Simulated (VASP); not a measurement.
# CrAuS2 (R-3m) in VASP: single point with PBE+U

Aim: the single point of CrAuS2 with PBE+U.

All numbers are computed with VASP 6.6.1; they aren't measurements. Logs are shortened: lines on timing, memory, paths and dates and some standing lists are left out, and cuts for length are marked.

**1. Starting point**

It takes space group R-3m (No. 166, trigonal). The conventional cell has a = 3.541 Å, b = 3.541 Å, c = 21.324 Å, α = 90.00°, β = 90.00°, γ = 120.00°. Au (site symmetry -3m) has 2 S at 2.30 Å as nearest neighbours. Cr (site symmetry -3m) has 6 S at 2.40 Å as nearest neighbours. Around S (site symmetry 3m) lie 1 Au at 2.30 Å and 3 Cr at 2.40 Å.

The cell comes from a database or a generator and needn't be the stable form of this composition.

**2. Single point, PBE+U, collinear spin, typed start**

INCAR

```
  ALGO = Normal
  EDIFF = 1E-6
  ENCUT = 520
  GGA = PE
  ISIF = 2
  ISMEAR = 0
  ISPIN = 2
  LASPH = T
  LCHARG = F
  LDAU = T
  LDAUJ = 0 0 0
  LDAUL = -1 2 -1
  LDAUPRINT = 1
  LDAUTYPE = 2
  LDAUU = 0 4 0
  LMAXMIX = 4
  LORBIT = 11
  LREAL = F
  LWAVE = F
  MAGMOM = 0 3 0 0
  NBANDS = 30
  NELM = 150
  PREC = Accurate
  SIGMA = 0.05
```

KPOINTS

```
k-points
0
Gamma
  6 6 6
```

POSCAR

```
CrAuS2
1.0
    1.7706211400      1.0222685900      7.1080342100
   -1.7706211400      1.0222685900      7.1080342100
    0.0000000000     -2.0445371800      7.1080342100
Au Cr S
1 1 2
Direct
    0.0000000000      0.0000000000      0.0000000000
    0.5000000000      0.5000000000      0.5000000000
    0.8923184600      0.8923184600      0.8923184600
    0.1076815400      0.1076815400      0.1076815400
```

Potentials or basis: VASP PAW PBE potentials, release 64 (Au, Cr_pv, S).

Started as:

```bash
> cat potpaw_PBE.64/Au/POTCAR potpaw_PBE.64/Cr_pv/POTCAR potpaw_PBE.64/S/POTCAR > POTCAR
> mpirun -np 1 vasp_std > vasp.out
```

OUTCAR:

```text
EDIFF = 1E-6
   ENCUT = 520
   GGA = PE
   ISIF = 2
   ISMEAR = 0
   ISPIN = 2
   LASPH = T
   LORBIT = 11
   LREAL = F
   NELM = 150
   PREC = Accurate

 ion  position               nearest neighbor table
   1  0.000  0.000  0.000-   3 2.30   4 2.30
   2  0.500  0.500  0.500-   4 2.40   3 2.40   4 2.40   4 2.40   3 2.40   3 2.40
   3  0.892  0.892  0.892-   1 2.30   2 2.40   2 2.40   2 2.40
   4  0.108  0.108  0.108-   1 2.30   2 2.40   2 2.40   2 2.40

  LATTYP: Found a trigonal (rhomboedric) cell.
 ALAT       =     7.3962343542
 COS(alpha) =     0.8853801179

  Lattice vectors:

 A1 = (   1.7706211400,   1.0222685900,   7.1080342100)
 A2 = (  -1.7706211400,   1.0222685900,   7.1080342100)
 A3 = (   0.0000000000,  -2.0445371800,   7.1080342100)

Analysis of symmetry for initial positions (statically):
=====================================================================
 Subroutine PRICEL returns:
 Original cell was already a primitive cell.

 Routine SETGRP: Setting up the symmetry group for a
 trigonal (rhombohedral) supercell.

 Subroutine GETGRP returns: Found 12 space group operations
 (whereof 12 operations were pure point group operations)
 out of a pool of 12 trial point group operations.

The static configuration has the point symmetry D_3d.

Analysis of symmetry for dynamics (positions and initial velocities):
=====================================================================
 Subroutine PRICEL returns:
 Original cell was already a primitive cell.

 Routine SETGRP: Setting up the symmetry group for a
 trigonal (rhombohedral) supercell.

 Subroutine GETGRP returns: Found 12 space group operations
 (whereof 12 operations were pure point group operations)
 out of a pool of 12 trial point group operations.

The dynamic configuration has the point symmetry D_3d.

Analysis of structural, dynamic, and magnetic symmetry:
=====================================================================
 Subroutine PRICEL returns:
 Original cell was already a primitive cell.
[... 180 lines left out ...]
  o =  0.2023  v =  0.0000  0.0000  0.0000  0.0000  0.0000 -0.5745  0.0000  0.0000  0.8185 -0.0000      0.0000  0.0000  0.0000  0.0000  0.0000  0.0000  0.0000  0.0000  0.0000  0.0000
  o =  0.4063  v =  0.0000 -0.8355  0.0000 -0.0000  0.5495  0.0000  0.0000  0.0000  0.0000  0.0000      0.0000  0.0000  0.0000  0.0000  0.0000  0.0000  0.0000  0.0000  0.0000  0.0000
  o =  0.4063  v = -0.5495  0.0000 -0.0000  0.8355 -0.0000  0.0000  0.0000  0.0000  0.0000  0.0000      0.0000  0.0000  0.0000  0.0000  0.0000  0.0000  0.0000  0.0000  0.0000  0.0000
  o =  0.9138  v =  0.0000 -0.0000 -1.0000 -0.0000 -0.0000  0.0000  0.0000  0.0000  0.0000  0.0000      0.0000  0.0000  0.0000  0.0000  0.0000  0.0000  0.0000  0.0000  0.0000  0.0000
  o =  0.9158  v =  0.0000  0.5495 -0.0000  0.0000  0.8355  0.0000  0.0000  0.0000  0.0000  0.0000      0.0000  0.0000  0.0000  0.0000  0.0000  0.0000  0.0000  0.0000  0.0000  0.0000
  o =  0.9158  v = -0.8355  0.0000  0.0000 -0.5495  0.0000  0.0000  0.0000  0.0000  0.0000  0.0000      0.0000  0.0000  0.0000  0.0000  0.0000  0.0000  0.0000  0.0000  0.0000  0.0000

 number of electron      34.9999995 magnetization       2.9999988

 Free energy of the ion-electron system (eV)
  ---------------------------------------------------
  ext. energy  EPLUGINS =         0.00000000
  ---------------------------------------------------
  free energy    TOTEN  =       -20.63390288 eV

  energy without entropy =      -20.63390288  energy(sigma->0) =      -20.63390288

 E-fermi :   5.7792     XC(G=0): -10.3775

 val. band max:        5.5088599551   @ k =   0.5000   0.5000   0.5000
 cond. band min:       6.3314844584   @ k =   0.3333   0.3333   0.0000
 fundamental gap:      0.8226245033
 Fermi energy:         5.7792347736

 spin component 1

 k-point     1 :       0.0000    0.0000    0.0000
  band No.  band energies     occupation
      1     -39.0119      1.00000
      2     -38.9946      1.00000
      3     -38.9946      1.00000
      4      -8.8252      1.00000
      5      -7.0793      1.00000
      6      -1.9853      1.00000
[... 1529 lines left out ...]
     28      15.3184      0.00000
     29      15.7803      0.00000

 [... further k-points ...]

 [bands above 29 left out]

------------------------ aborting loop because EDIFF is reached ----------------------------------------

  FORCE on cell =-STRESS in cart. coord.  units (eV):
  Direction    XX          YY          ZZ          XY          YZ          ZX
  --------------------------------------------------------------------------------------
  -------------------------------------------------------------------------------------
  Total        1.9777767      1.9777767      1.8366029      0.0000000     -0.0000000      0.0000000
  in kB       41.0484171     41.0484169     38.1183794      0.0000000     -0.0000000      0.0000000
  external PRESSURE =      40.0717378 kB  Pullay stress =       0.0000000 kB

 VOLUME and BASIS-vectors are now :
 -----------------------------------------------------------------------------
  energy-cutoff  :      520.00
  volume of cell :       77.20
      direct lattice vectors                 reciprocal lattice vectors
     1.770621140  1.022268590  7.108034210     0.282386779  0.163036083  0.046895291
    -1.770621140  1.022268590  7.108034210    -0.282386779  0.163036083  0.046895291
     0.000000000 -2.044537180  7.108034210     0.000000000 -0.326072166  0.046895291

 POSITION                                       TOTAL-FORCE (eV/Angst)
 -----------------------------------------------------------------------------------
      0.00000      0.00000      0.00000        -0.000000      0.000000      0.000000
      0.00000      0.00000     10.66205         0.000000      0.000000     -0.000000
      0.00000      0.00000     19.02789        -0.000000      0.000000      0.269867
      0.00000      0.00000      2.29621        -0.000000     -0.000000     -0.269867
 -----------------------------------------------------------------------------------
    total drift:                               -0.000000     -0.000000      0.000000

  FREE ENERGIE OF THE ION-ELECTRON SYSTEM (eV)
  ---------------------------------------------------
  free  energy   TOTEN  =       -20.6339028757 eV

  energy  without entropy=      -20.6339028757  energy(sigma->0) =      -20.63390288

 total charge

# of ion       s       p       d       tot
------------------------------------------
    1        0.627   0.275   8.780   9.682
    2        0.295   6.300   4.026  10.621
    3        1.319   2.439   0.000   3.758
    4        1.319   2.439   0.000   3.758
--------------------------------------------------
tot          3.559  11.454  12.806  27.819

 magnetization (x)

# of ion       s       p       d       tot
------------------------------------------
    1        0.009   0.003  -0.027  -0.015
    2        0.042   0.042   3.055   3.139
    3       -0.009  -0.106   0.000  -0.115
    4       -0.009  -0.106   0.000  -0.115
--------------------------------------------------
tot          0.033  -0.167   3.028   2.895
```

OSZICAR:

```text
N       E                     dE             d eps       ncg     rms          rms(c)
DAV:   1     0.281252329849E+03    0.28125E+03   -0.17533E+04  3968   0.113E+03
DAV:   2    -0.518192818843E+01   -0.28643E+03   -0.27027E+03  4116   0.297E+02
DAV:   3    -0.211808433062E+02   -0.15999E+02   -0.15766E+02  4630   0.751E+01
DAV:   4    -0.214388329192E+02   -0.25799E+00   -0.25748E+00  4582   0.970E+00
DAV:   5    -0.214459722656E+02   -0.71393E-02   -0.71096E-02  5420   0.155E+00    0.174E+01
DAV:   6    -0.210708102549E+02    0.37516E+00   -0.16935E+01  4418   0.349E+01    0.146E+01
DAV:   7    -0.206076187574E+02    0.46319E+00   -0.39923E+00  4426   0.272E+01    0.856E+00
DAV:   8    -0.206219668091E+02   -0.14348E-01   -0.27872E-01  4612   0.338E+00    0.408E+00
DAV:   9    -0.206313962096E+02   -0.94294E-02   -0.70124E-02  4614   0.346E+00    0.860E-01
DAV:  10    -0.206335025718E+02   -0.21064E-02   -0.17633E-02  4386   0.110E+00    0.209E-01
DAV:  11    -0.206337479904E+02   -0.24542E-03   -0.99297E-04  4754   0.196E-01    0.142E-01
DAV:  12    -0.206338428909E+02   -0.94900E-04   -0.20031E-04  4734   0.139E-01    0.927E-02
DAV:  13    -0.206338745338E+02   -0.31643E-04   -0.38049E-05  4718   0.654E-02    0.494E-02
DAV:  14    -0.206338995779E+02   -0.25044E-04   -0.25668E-05  4292   0.327E-02    0.160E-02
DAV:  15    -0.206339024145E+02   -0.28367E-05   -0.34317E-06  4442   0.155E-02    0.628E-03
DAV:  16    -0.206339028757E+02   -0.46116E-06   -0.61253E-07  2696   0.579E-03
   1 F= -.20633903E+02 E0= -.20633903E+02  d E =-.261053E-16  mag=     3.0000
```

Run time: 7.3 min. Hardware: 1 thread of Intel Xeon Platinum 8375C at 2.90GHz (Ice Lake), shared host; peak memory 0.6 GiB.

Results:

```yaml
Free_energy: -20.6339 eV
Pressure: 4.0 GPa
Largest_force: 0.270 eV/Å
Band_gap_on_the_k_mesh: 0.82 eV, indirect (least direct gap 1.81 eV)
Net_moment: 3.00 μB per cell
Site_moments: Au -0.01; Cr +3.14; S -0.12 μB
Valence_electrons_inside_the_program's_atomic_spheres: Au 9.68; Cr 10.62; S 3.76
```

Forces on the atoms (eV/Å):
```
Au   0.000  0.000  0.000
Cr   0.000  0.000  0.000
S    0.000  0.000  0.270
S    0.000  0.000 -0.270
```

Stress tensor (GPa, compression positive):
```
4.10 0.00 0.00
0.00 4.10 0.00
0.00 0.00 3.81
```

Eigenvalues of the final occupation matrices:
| site | spin | trace | eigenvalues |
| --- | --- | --- | --- |
| site 2 d | 1 | 3.56 | 0.41 0.41 0.91 0.92 0.92 |
| site 2 d | 2 | 0.49 | 0.02 0.03 0.03 0.20 0.20 |

Caveat: spin-orbit coupling is left out, which moves the levels of the heavy elements; a cell with one magnetic atom can't hold antiferromagnetic order, which such compounds often take.
